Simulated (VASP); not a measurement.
# BeNi (Pm-3m) in VASP: further runs

Runs on BeNi. Level: PBEsol. Tasks: single point.

Everything below comes from runs of VASP 6.6.1. Logs are shortened: lines on timing, memory, paths and dates and some standing lists are left out, and cuts for length are marked.

### 1 The cell of the first run

The structure is cubic, space group Pm-3m (No. 221). The conventional cell has a = 2.555 Å, b = 2.555 Å, c = 2.555 Å, α = 90.00°, β = 90.00°, γ = 90.00°. Be (site symmetry m-3m) has 8 Ni at 2.21 Å and 6 Be at 2.56 Å within 2.9 Å. Ni (site symmetry m-3m) has 8 Be at 2.21 Å and 6 Ni at 2.56 Å within 2.9 Å.

### 2 Single point, PBEsol

Input file INCAR:

```
PREC = Accurate ; ENCUT = 520
EDIFF = 1E-6 ; ISMEAR = -1
SIGMA = 0.08 ; LREAL = F
LASPH = T ; NELM = 60
ALGO = Normal ; ISIF = 2
LWAVE = F ; LCHARG = F
GGA = PS ; NBANDS = 13
```

Input file KPOINTS:

```
regular mesh
0
Gamma
  18 18 18
```

Input file POSCAR:

```
BeNi
1.0
    2.5551967499      0.0000000000      0.0000000000
    0.0000000000      2.5551967499      0.0000000000
    0.0000000000      0.0000000000      2.5551967499
Be Ni
1 1
Direct
    0.0000000000      0.0000000000      0.0000000000
    0.5000000000      0.5000000000      0.5000000000
```

Potentials or basis: VASP PAW PBE potentials, release 64 (Be, Ni).

On the command line:

```bash
cat potpaw_PBE.64/Be/POTCAR potpaw_PBE.64/Ni/POTCAR > POTCAR
mpirun -np 1 vasp_std > vasp.out
```

OUTCAR:

```text
PREC = Accurate
   ENCUT = 520
   EDIFF = 1E-6
   ISMEAR = -1
   LREAL = F
   LASPH = T
   NELM = 60
   ISIF = 2
   GGA = PS

 ion  position               nearest neighbor table
   1  0.000  0.000  0.000-   2 2.21   2 2.21   2 2.21   2 2.21   2 2.21   2 2.21   2 2.21   2 2.21

   2  0.500  0.500  0.500-   1 2.21   1 2.21   1 2.21   1 2.21   1 2.21   1 2.21   1 2.21   1 2.21

  LATTYP: Found a simple cubic cell.
 ALAT       =     2.5551967499

  Lattice vectors:

 A1 = (   2.5551967499,   0.0000000000,   0.0000000000)
 A2 = (   0.0000000000,   2.5551967499,   0.0000000000)
 A3 = (   0.0000000000,   0.0000000000,   2.5551967499)

Analysis of symmetry for initial positions (statically):
=====================================================================
 Subroutine PRICEL returns:
 Original cell was already a primitive cell.

 Routine SETGRP: Setting up the symmetry group for a
 simple cubic supercell.

 Subroutine GETGRP returns: Found 48 space group operations
 (whereof 48 operations were pure point group operations)
 out of a pool of 48 trial point group operations.

The static configuration has the point symmetry O_h .

Analysis of symmetry for dynamics (positions and initial velocities):
=====================================================================
 Subroutine PRICEL returns:
 Original cell was already a primitive cell.

 Routine SETGRP: Setting up the symmetry group for a
 simple cubic supercell.

 Subroutine GETGRP returns: Found 48 space group operations
 (whereof 48 operations were pure point group operations)
 out of a pool of 48 trial point group operations.

The dynamic configuration has the point symmetry O_h .

 Subroutine INISYM returns: Found 48 space group operations
 (whereof 48 operations are pure point group operations),
 and found     1 'primitive' translations

----------------------------------------------------------------------------------------

                                     Primitive cell

  volume of cell :      16.6830

  direct lattice vectors                    reciprocal lattice vectors
     2.555196750  0.000000000  0.000000000     0.391359296  0.000000000  0.000000000
     0.000000000  2.555196750  0.000000000     0.000000000  0.391359296  0.000000000
     0.000000000  0.000000000  2.555196750     0.000000000  0.000000000  0.391359296

  length of vectors
     2.555196750  2.555196750  2.555196750     0.391359296  0.391359296  0.391359296

  position of ions in fractional coordinates (direct lattice)
     0.000000000  0.000000000  0.000000000
     0.500000000  0.500000000  0.500000000

  ion indices of the primitive-cell ions
   primitive index   ion index
                 1           1
                 2           2

----------------------------------------------------------------------------------------

 KPOINTS: regular mesh

Automatic generation of k-mesh.
 Grid dimensions read from file:
 generate k-points for:   18   18   18

 Generating k-lattice:

  Cartesian coordinates                     Fractional coordinates (reciprocal lattice)
     0.021742183  0.000000000  0.000000000     0.055555556  0.000000000  0.000000000
     0.000000000  0.021742183  0.000000000     0.000000000  0.055555556  0.000000000
     0.000000000  0.000000000  0.021742183     0.000000000  0.000000000  0.055555556

  Length of vectors
     0.021742183  0.021742183  0.021742183

  Shift w.r.t. Gamma in fractional coordinates (k-lattice)
     0.000000000  0.000000000  0.000000000

 Subroutine IBZKPT returns following result:
 ===========================================

 Found    220 irreducible k-points:

 Following reciprocal coordinates:
            Coordinates               Weight
  0.000000  0.000000  0.000000      1.000000
  0.055556  0.000000  0.000000      6.000000
  0.111111  0.000000  0.000000      6.000000
  0.166667  0.000000  0.000000      6.000000
  0.222222  0.000000  0.000000      6.000000
  0.277778  0.000000  0.000000      6.000000
[... 16 lines left out ...]
  0.277778  0.111111  0.000000     24.000000
  0.333333  0.111111  0.000000     24.000000
 [... further k-points ...]
   k-points           NKPTS =    220   k-points in BZ     NKDIM =    220   number of bands    NBANDS=     13
   number of dos      NEDOS =    301   number of ions     NIONS =      2
   total plane-waves  NPLWV =   8000
   dimension x,y,z NGX =    20 NGY =   20 NGZ =   20
   dimension x,y,z NGXF=    40 NGYF=   40 NGZF=   40
   ions per type =               1   1
   NGX,Y,Z   is equivalent  to a cutoff of  13.01, 13.01, 13.01 a.u.
   NGXF,Y,Z  is equivalent  to a cutoff of  26.02, 26.02, 26.02 a.u.
 SYSTEM =  unknown system
   PREC   = accura    normal or accurate (medium, high low for compatibility)
   ISTART =      0    job   : 0-new  1-cont  2-samecut
   ICHARG =      2    charge: 1-file 2-atom 10-const
   ISPIN  =      1    spin polarized calculation?
   LNONCOLLINEAR =      F non collinear calculations
   LSORBIT =      F    spin-orbit coupling
   LASPH  =      T    aspherical Exc in radial PAW
   ENCUT  =  520.0 eV  38.22 Ry    6.18 a.u.   4.75  4.75  4.75*2*pi/ulx,y,z
   NELM   =     60;   NELMIN=  2; NELMDL= -5     # of ELM steps
   EDIFF  = 0.1E-05   stopping-criterion for ELM
   LREAL  =      F    real-space projection
   EDIFFG = 0.1E-04   stopping-criterion for IOM
   NSW    =      0    number of steps for IOM
   IBRION =     -1    ionic relax: 0-MD 1-quasi-New 2-CG
   NFREE  =      0    steps in history (QN), initial steepest desc. (CG)
   ISIF   =      2    stress and relaxation
   ISYM   =      2    0-nonsym 1-usesym 2-fastsym
   POTIM  = 0.5000    time-step for ionic-motion
   TEBEG  =    0.0;   TEEND  =   0.0 temperature during run
   PSTRESS=    0.0 pullay stress
   NELECT =      12.0000    total number of electrons
   NUPDOWN=      -1.0000    fix difference up-down
   EMIN   =  10.00;   EMAX   =-10.00  energy-range for DOS
   EFERMI =   0.00;   METHOD = LEGACY
   ISMEAR =    -1;   SIGMA  =   0.08  broadening in eV -4-tet -1-fermi 0-gaus
   EFERMI_NEDOS =   21; number of points for ismear=-14 and -15
   IALGO  =     38    algorithm
   IMIX   =      4    mixing-type and parameters
     AMIX     =   0.40;   BMIX     =  1.00
     AMIX_MAG =   1.60;   BMIX_MAG =  1.00
  volume/ion in A,a.u.               =       8.34        56.29
  Fermi-wavevector in a.u.,A,eV,Ry     =   1.466823  2.771893 29.273864  2.151568
  Thomas-Fermi vector in A             =   2.582514
   LORBIT       =      0    0 simple, 1 ext, 2 COOP (PROOUT), +10 PAW based schemes
   GGA     = PS    functional components
   LHFCALC =     F    Hartree Fock is set to
   AEXX    =    0.0000 exact exchange contribution
   IVDW    =     0    specifies the selected vdW correction
   LEPSILON=     F    determine dielectric tensor
   LRPA    =     F    only Hartree local field effects (RPA)
 non-spin polarized calculation
  energy-cutoff  :      520.00
  volume of cell :       16.68
 maximum number of plane-waves:       468
 NGX is ok and might be reduce to    20
   NGX =  9   NGY =  9   NGZ =  9

 number of electron      12.0000009 magnetization

 Free energy of the ion-electron system (eV)
  ---------------------------------------------------
  ext. energy  EPLUGINS =         0.00000000
  ---------------------------------------------------
  free energy    TOTEN  =       -11.11325760 eV

  energy without entropy =      -11.09492411  energy(sigma->0) =      -11.10409085

 E-fermi :   9.6443     XC(G=0): -12.8219

 val. band max:        9.6406094555   @ k =   0.5000   0.2778   0.1111
 cond. band min:       9.6465909104   @ k =   0.5000   0.1111   0.0000
 fundamental gap:      0.0059814549
 Fermi energy:         9.6442617738

 k-point     1 :       0.0000    0.0000    0.0000
  band No.  band energies     occupation
      1      -1.0816      2.00000
      2       5.7908      2.00000
      3       5.7908      2.00000
      4       8.2500      2.00000
      5       8.2500      2.00000
      6       8.2500      2.00000
      7      16.7840      0.00000
      8      16.7840      0.00000
      9      16.7840      0.00000
     10      24.2916      0.00000
     11      24.2916      0.00000
     12      31.3895      0.00000
     13      38.8901      0.00000

 k-point     2 :       0.0556    0.0000    0.0000
  band No.  band energies     occupation
      1      -1.0171      2.00000
      2       5.7987      2.00000
      3       5.8040      2.00000
      4       8.2097      2.00000
      5       8.2097      2.00000
      6       8.2527      2.00000
      7      16.3728      0.00000
      8      16.8882      0.00000
      9      16.8882      0.00000
     10      24.3042      0.00000
     11      24.7470      0.00000
     12      31.3873      0.00000
     13      38.2591      0.00000

 k-point     3 :       0.1111    0.0000    0.0000
  band No.  band energies     occupation
      1      -0.8254      2.00000
      2       5.8179      2.00000
      3       5.8421      2.00000
      4       8.0969      2.00000
      5       8.0969      2.00000
      6       8.2606      2.00000
      7      15.3766      0.00000
      8      17.1926      0.00000
      9      17.1926      0.00000
     10      24.3419      0.00000
     11      25.8456      0.00000
     12      31.3949      0.00000
     13      36.6764      0.00000
[... 305 lines left out ...]
 k-point    23 :       0.2778    0.1111    0.0000
  band No.  band energies     occupation
      1       0.6965      2.00000
      2       5.7997      2.00000
      3       6.1056      2.00000
      4       7.4109      2.00000
      5       7.5828      2.00000
      6       8.1931      2.00000
      7      11.9243      0.00000
      8      17.6785      0.00000
      9      19.3222      0.00000
     10      25.8384      0.00000
     11      27.7892      0.00000
     12      29.9456      0.00000
     13      31.4481      0.00000

 k-point    24 :       0.3333    0.1111    0.0000
  band No.  band energies     occupation
      1       1.3013      2.00000
      2       5.5849      2.00000
      3       6.1928      2.00000
      4       7.2949      2.00000
      5       7.4238      2.00000
      6       8.2124      2.00000
      7      10.9593      0.00000
      8      18.4096      0.00000
      9      20.0867      0.00000
     10      25.7781      0.00000
     11      26.8232      0.00000
     12      29.9485      0.00000
     13      30.2819      0.00000

 [... further k-points ...]

------------------------ aborting loop because EDIFF is reached ----------------------------------------

  FORCE on cell =-STRESS in cart. coord.  units (eV):
  Direction    XX          YY          ZZ          XY          YZ          ZX
  --------------------------------------------------------------------------------------
  -------------------------------------------------------------------------------------
  Total        0.7518653      0.7518653      0.7518653      0.0000000     -0.0000000      0.0000000
  in kB       72.2067154     72.2067154     72.2067154      0.0000000     -0.0000000      0.0000000
  external PRESSURE =      72.2067154 kB  Pullay stress =       0.0000000 kB

 VOLUME and BASIS-vectors are now :
 -----------------------------------------------------------------------------
  energy-cutoff  :      520.00
  volume of cell :       16.68
      direct lattice vectors                 reciprocal lattice vectors
     2.555196750  0.000000000  0.000000000     0.391359296  0.000000000  0.000000000
     0.000000000  2.555196750  0.000000000     0.000000000  0.391359296  0.000000000
     0.000000000  0.000000000  2.555196750     0.000000000  0.000000000  0.391359296

 POSITION                                       TOTAL-FORCE (eV/Angst)
 -----------------------------------------------------------------------------------
      0.00000      0.00000      0.00000         0.000000      0.000000      0.000000
      1.27760      1.27760      1.27760         0.000000      0.000000      0.000000
 -----------------------------------------------------------------------------------
    total drift:                               -0.000000      0.000000      0.000000

  FREE ENERGIE OF THE ION-ELECTRON SYSTEM (eV)
  ---------------------------------------------------
  free  energy   TOTEN  =       -11.1132576026 eV

  energy  without entropy=      -11.0949241059  energy(sigma->0) =      -11.10409085
```

Wall time 21 s (1 thread of AMD EPYC 9R45 (Zen 5), shared host); peak memory 0.13 GiB.

What came out:

```yaml
Free_energy: -11.1133 eV
Pressure: 7.2 GPa
Band_gap_on_the_k_mesh: zero (bands 6 and 7 overlap by 6.61 eV)
```

Caveat: the cell stands under pressure; the PAW data sets were made with another functional, which shifts forces and pressure a little. Spin polarisation is off, so any magnetic state and its effect on volume and gap are missing.

### 3 Single point, PBEsol

This run uses another cell than the first one, of 8.58 Å³/atom.

Input file INCAR:

```
PREC     = Accurate       # precision mode
ENCUT    = 520            # plane-wave cutoff, eV
EDIFF    = 1E-6           # SCF threshold, eV
ISMEAR   = -1             # smearing method
SIGMA    = 0.08           # smearing width, eV
LREAL    = F              # projectors in reciprocal space
LASPH    = T              # aspherical terms in the spheres
NELM     = 80             # most SCF steps
ALGO     = Normal         # electronic algorithm
ISIF     = 2              # what is computed and relaxed
LWAVE    = F              # write WAVECAR
LCHARG   = F              # write CHGCAR
GGA      = PS             # functional
NBANDS   = 13             # bands
```

KPOINTS is that of step 2.

Input file POSCAR:

```
BeNi
1.0
    2.5791949605      0.0000000000      0.0000000000
    0.0000000000      2.5791949605      0.0000000000
    0.0000000000      0.0000000000      2.5791949605
Be Ni
1 1
Direct
    0.0000000000      0.0000000000      0.0000000000
    0.5000000000      0.5000000000      0.5000000000
```

Potentials or basis: VASP PAW PBE potentials, release 64 (Be, Ni).

On the command line:

```bash
cat potpaw_PBE.64/Be/POTCAR potpaw_PBE.64/Ni/POTCAR > POTCAR
mpirun -np 1 vasp_std > vasp.out
```

It took 21 s on 1 thread of AMD EPYC 9R45 (Zen 5), shared host; peak memory 0.13 GiB.

Results (log left out):

* Free energy: -11.1256 eV
* Pressure: 1.3 GPa
* Band gap on the k mesh: zero (bands 6 and 7 overlap by 6.50 eV)

Levels at points of the mesh, in eV from the Fermi level:
| k point | band 3 | band 4 | band 5 | band 6 | band 7 | band 8 | band 9 | band 10 |
| --- | --- | --- | --- | --- | --- | --- | --- | --- |
| (0.00, 0.00, 0.00) | -3.70 | -1.35 | -1.35 | -1.35 | 7.04 | 7.04 | 7.04 | 14.43 |
| (0.50, 0.00, 0.00) | -3.27 | -2.40 | -2.40 | -1.26 | 0.01 | 11.82 | 11.82 | 15.13 |
| (0.50, 0.50, 0.00) | -2.16 | -2.16 | -2.00 | -2.00 | -0.75 | 5.04 | 6.09 | 12.15 |
| (0.50, 0.50, 0.50) | -4.75 | -0.71 | -0.71 | 5.75 | 5.75 | 5.75 | 6.20 | 6.20 |

Caveat: the PAW data sets were made with another functional, which shifts forces and pressure a little.
